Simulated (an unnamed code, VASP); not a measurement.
# Cross-check of ZnS (Wurtzite-2H) between VASP and the unnamed code, part 2 of 2

Aim: how closely do two programs agree when they are given the same cell, functional and k mesh? The cell is taken from a series of runs on this material, whose earlier steps may have relaxed, scaled, displaced or heated it; both programs get it as it stands.

VASP 6.6.1 and the unnamed code.

So far: Set-up; VASP: dielectric response, PBEsol.

## Step 3: unnamed code: dielectric response, PBEsol

Level of this step: the unnamed code beside VASP: Kohn-Sham DFT, plane waves, PBEsol (unnamed code).

Unnamed-code runs on norm-conserving files, of PseudoDojo where its log says so.

The same cell, functional and mesh now go to the unnamed code, which takes its cutoff from its data sets.

Contents of input.yaml:

```yaml
crystal:
  lattice:
    - [3.811, 0.0, 0.0]
    - [-1.9055, 3.3004228138, 0.0]
    - [0.0, 0.0, 6.234]
  atoms:
    - { symbol: Zn, position: [0.3333333333, 0.6666666667, 0.0] }
    - { symbol: Zn, position: [0.6666666667, 0.3333333333, 0.5] }
    - { symbol: S, position: [0.3333333333, 0.6666666667, 0.385] }
    - { symbol: S, position: [0.6666666667, 0.3333333333, 0.885] }
kpoints:
  mp_grid: { grid: [7, 7, 4] }
scf:
  occupations: { method: fixed }
hamiltonian:
  xc: pbesol
  pseudopotentials: { kind: nc }
dielectric: {}
```

Launch:

```console
$ dft run input.yaml --threads 4 --pin off --max-ram 8192MiB --backend cpu --events-out ev --progress --plain --runs-dir out
```

Numbers of over 12 decimals in the logs are rounded to 6 here.

Output:

```text
Engine: dft, aarch64-unknown-linux-gnu
Pseudopotentials: kind: nc
Pseudopotential: Zn, nc, valence charge 20, recommended cutoff 1142.878222 eV (normal), Zn.nc.paw (PseudoDojo's, or run here from an input of PseudoDojo's: the run reads no file of this project's for it)
Pseudopotential: S, nc, valence charge 6, recommended cutoff 707.496042 eV (normal), S.nc.paw (PseudoDojo's, or run here from an input of PseudoDojo's: the run reads no file of this project's for it)
Functional definition: PBEsol
  exchange = pbesol_x
  correlation = pbesol_c
Crystal: 4 atoms, lattice volume = 78.411 Å³
Basis set: ecut = 1142.878222 eV, 6827 PW (Γ), exchange–correlation on 90×90×144 points (8 copies of the dense FFT grid, shifted against one another)
Bands: 32, of which v1, the nominal top of the filled ones, is band 26 counted from 1 (25 counted from 0)
Symmetry: 12 space group operations
k-points: 60 of 196 (irreducible under 2 space group operations, time reversal used)
Non-local potential: Zn, projectors of the file, l = 0: 2, l = 1: 2, l = 2: 2
Non-local potential: S, projectors of the file, l = 0: 2, l = 1: 2, l = 2: 2
Initial density: superposition of atomic densities (chi_scale 0.1, normalization cell, long waves kept (reshape's long-wave potential 0.00 eV rms))
Initial wavefunctions: pseudopotential atomic-orbital guess
Functional: x = pbesol(κ = 0.804, μ = 0.123457), c = pbesol(β = 0.046)
SCF iter   1: F=—  HF=-11972.862866 eV  |F-HF|=—  |Δ(HF+E_count)|=         —  Δρ=4.76e-2  dr2=8.48e-1  ethr=3.10e-3  ⟨swp⟩=5.6  Hψ=7445  notcnv=0  defer=207
preconditioner: auto → Resta (q_TF=auto, 2.548 Å⁻¹)  ε∞=5.5  [insulator: Δε(μ)=2.212 eV  Ē_g=11.833 eV  n_scr=22 (ndim 8)  ℏωp=25.2 eV  f_vac=0.048  ε∞_Penn≈5.5]
SCF iter   2: F=—  HF=-11972.658126 eV  |F-HF|=—  |Δ(HF+E_count)|=   2.05e-1  Δρ=1.74e-2  dr2=1.50e-1  ethr=1.63e-3  ⟨swp⟩=2.4  Hψ=3429  notcnv=0  defer=240
SCF iter   3: F=—  HF=-11972.631672 eV  |F-HF|=—  |Δ(HF+E_count)|=   2.65e-2  Δρ=6.18e-3  dr2=2.71e-2  ethr=2.89e-4  ⟨swp⟩=2.0  Hψ=1945  notcnv=0  defer=240
SCF iter   4: F=—  HF=-11972.629183 eV  |F-HF|=—  |Δ(HF+E_count)|=   2.49e-3  Δρ=1.30e-3  dr2=1.22e-3  ethr=5.22e-5  ⟨swp⟩=2.3  Hψ=2430  notcnv=0  defer=240
SCF iter   5: F=—  HF=-11972.630178 eV  |F-HF|=—  |Δ(HF+E_count)|=   9.94e-4  Δρ=3.64e-4  dr2=9.64e-5  ethr=2.34e-6  ⟨swp⟩=2.3  Hψ=3102  notcnv=0  defer=240
SCF iter   6: F=—  HF=-11972.630327 eV  |F-HF|=—  |Δ(HF+E_count)|=   1.49e-4  Δρ=9.42e-5  dr2=4.68e-6  ethr=1.85e-7  ⟨swp⟩=2.0  Hψ=2964  notcnv=0  defer=238
SCF iter   7: F=—  HF=-11972.630324 eV  |F-HF|=—  |Δ(HF+E_count)|=   2.99e-6  Δρ=2.11e-5  dr2=2.75e-7  ethr=9.00e-9  ⟨swp⟩=2.0  Hψ=2982  notcnv=0  defer=102
SCF iter   8: F=—  HF=-11972.630325 eV  |F-HF|=—  |Δ(HF+E_count)|=   3.77e-7  Δρ=3.67e-6  dr2=1.05e-8  ethr=5.28e-10  ⟨swp⟩=2.0  Hψ=2871  notcnv=0  defer=102
SCF iter   9: F=—  HF=-11972.630325 eV  |F-HF|=—  |Δ(HF+E_count)|=   9.26e-9  Δρ=1.01e-6  dr2=4.10e-10  ethr=2.02e-11  ⟨swp⟩=2.0  Hψ=2902  notcnv=0  defer=102
SCF iter  10: F=-11972.630325 eV  HF=-11972.630325 eV  |F-HF|=3.09e-11  |Δ(HF+E_count)|=  3.73e-10  Δρ=1.46e-7  dr2=9.97e-12  ethr=1.00e-12  ⟨swp⟩=11.4  Hψ=9093  notcnv=0
SCF 1 converged in 10 iterations: F = -11972.630325 eV  dr2 = 9.97e-12
NSCF: frozen V_eff on 6 k-points
DFPT response loops at Γ: preconditioner auto → Resta (q_TF=auto, 2.548 Å⁻¹)  ε∞=5.3 (no band partly filled); β = 1.00, the filter's whole step (`scf.mixing.beta` (0.50) is not read by the response loops at its default; to damp them type it under 1.00, their step now; it binds the ground state too); Broyden in place of MSR1
── the response to a field inside a basis, on 10×10×6 k-points: an SCF that follows is theirs, and a resumed run solves both again ──
Bands: 27, of which v1, the nominal top of the filled ones, is band 26 counted from 1 (25 counted from 0)
k-points: 90 of 600 (irreducible under 4 space group operations, time reversal used)
Initial density: handed on by an earlier stage of this run
Initial wavefunctions: pseudopotential atomic-orbital guess (no wavefunctions were taken with the density)
Eigensolver: Dense (90 Hₖ)
SCF iter   1: F=—  HF=-11972.591858 eV  |F-HF|=—  |Δ(HF+E_count)|=         —  Δρ=1.54e-4  dr2=3.58e-6  ethr=1.00e-1
preconditioner: auto → Resta (q_TF=auto, 2.548 Å⁻¹)  ε∞=8.0  [insulator: Δε(μ)=2.484 eV  Ē_g=9.521 eV  n_scr=22 (ndim 8)  ℏωp=25.2 eV  f_vac=0.088  ε∞_Penn≈8.0]
SCF iter   2: F=—  HF=-11972.591863 eV  |F-HF|=—  |Δ(HF+E_count)|=   4.68e-6  Δρ=8.25e-5  dr2=1.32e-6  ethr=6.88e-9
SCF iter   3: F=-11972.591865 eV  HF=-11972.591865 eV  |F-HF|=2.61e-8  |Δ(HF+E_count)|=   1.88e-6  Δρ=9.21e-6  dr2=4.82e-8  ethr=2.54e-9
SCF 1 converged in 3 iterations: F = -11972.591865 eV  dr2 = 4.82e-8
DFPT response loops at Γ: preconditioner auto → Resta (q_TF=auto, 2.548 Å⁻¹)  ε∞=4.9 (no band partly filled); β = 1.00, the filter's whole step (`scf.mixing.beta` (0.50) is not read by the response loops at its default; to damp them type it under 1.00, their step now; it binds the ground state too); Broyden in place of MSR1
SCF converged after 10 iterations
Free energy (F): -11972.630325 eV
Harris-Foulkes:  -11972.630325 eV  (|F-HF|=3.09e-11)
Internal energy: -11972.630325 eV  (E = F + TS)
E sigma→0 (E₀):  -11972.630325 eV
Fermi energy:    7.297445 eV
--- Per-component energies (eV) ---
  E_band       = -1266.196338
  E_kinetic    = 5235.552523
  E_local      = -12463.394268  (includes V_loc(G=0)·N_el)
  E_nonlocal   = -2530.606824
  E_hartree    = 5014.050804
  E_xc         = -1383.021827
  E_vxc        = -1535.849377  (∫ρ·V_xc dr)
  E_ewald      = -5845.210733
  E_smearing   = -0.000000  (= −TS)
  E_closure    = -0.000000  (closes the sum)
  Σ components = -11972.630325   (vs F -11972.630325, Δ=0.00e0)
--- Band table (eV; the first three rows and the last of 60) ---
  k-point 0: bands = [... 22 lower, 6.4264, 7.2827, 7.2827, 7.2974, 9.4085, 10.1756, 13.4797, 13.4797, ... 2 higher]
  k-point 1: bands = [... 22 lower, 6.5429, 6.5429, 7.1474, 7.1474, 10.3093, 10.3406, 13.4350, 13.5671, ... 2 higher]
  k-point 2: bands = [... 22 lower, 6.8358, 6.8358, 6.8358, 6.8358, 10.6938, 10.6938, 13.9088, 13.9088, ... 2 higher]
  k-point 59: bands = [... 22 lower, 4.5555, 4.9021, 5.7518, 6.2866, 11.3471, 12.1011, 12.8479, 13.4085, ... 2 higher]
--- Dielectric response (ions clamped): 3 representative field directions + reference, inside a basis on a mesh of 600 k-points (Σ response iterations 9) ---
  ε∞ (high-frequency dielectric tensor):
        6.028860     0.000000    -0.000000
       -0.000000     6.028860    -0.000000
       -0.000000    -0.000000     6.098064
  Born effective charges Z* (e; rows j = field, columns β = displacement):
    site 0:
         1.92312    0.00000    0.00000
        -0.00000    1.92312    0.00000
         0.00000   -0.00000    2.03647
    site 1:
         1.92312   -0.00000    0.00000
         0.00000    1.92312   -0.00000
         0.00000    0.00000    2.03647
    site 2:
        -1.92312    0.00000    0.00000
        -0.00000   -1.92312    0.00000
        -0.00000    0.00000   -2.03647
    site 3:
        -1.92312   -0.00000   -0.00000
        -0.00000   -1.92312    0.00000
        -0.00000   -0.00000   -2.03647
  Z* charge neutrality: 2.288e-3 e pre-enforcement
  solved inside a basis spanned on kpoints, on 10×10×6 k-points, its susceptibility summed on 14×14×8: ε∞ is read to err by 1.8e-2, Z* by 2.2e-2 e (field_mesh: kpoints solves on kpoints); Z* is corrected for what the basis lacks
```

Wall time 2.1 min (4 threads of Arm Neoverse V1, shared host); peak memory 2.6 GiB.

## Step 4: Side by side

Known differences besides the potentials themselves: fixed occupations in the unnamed code, narrow Gaussian smearing in VASP; VASP's response is taken on the typed mesh, the unnamed code refines its own for the field response alone; the data sets hold 52 valence electrons in the unnamed code (on norm-conserving files, of PseudoDojo where its log says so) and 36 in VASP; the cutoff is 1142.88 eV in the unnamed code and 400 eV in VASP. Total energies have different zeros and are not compared.

The two programs side by side:

```tsv
quantity	unnamed code	VASP	difference
ε∞ xx	6.03	6.14	-1.75 %
ε∞ yy	6.03	6.14	-1.75 %
ε∞ zz	6.10	6.14	-0.68 %
```

## Step 5: What came out

```json
{
 "difference in ε∞ xx (dielectric response, PBEsol)": "-1.7 %"
}
```

In words: The difference in ε∞ xx is -1.7 % (dielectric response, PBEsol), within the 5 % picked in this series as the mark of a large difference. The data sets hold unlike numbers of valence electrons (52 in the unnamed code and 36 in VASP), so part of the differences may come from the potentials. Such differences can come from data sets, numerical settings and the points named under the comparisons, not from the functional's error against experiment.

[Lines on the potential files, build, host, timing and source positions are cut from VASP's logs without a mark.]

[Logs are printed without paths, hosts, clocks, repeated set-up lines and the standing remarks that a program may print on its own settings, such as how far it seeks lower states.]

[Hosts, paths, dates, database ids (printed as entryN), source tags and the programs' standing remarks are cut or masked in the printed files.]

[VASP runs that did not converge can be left out without a line of their own.]
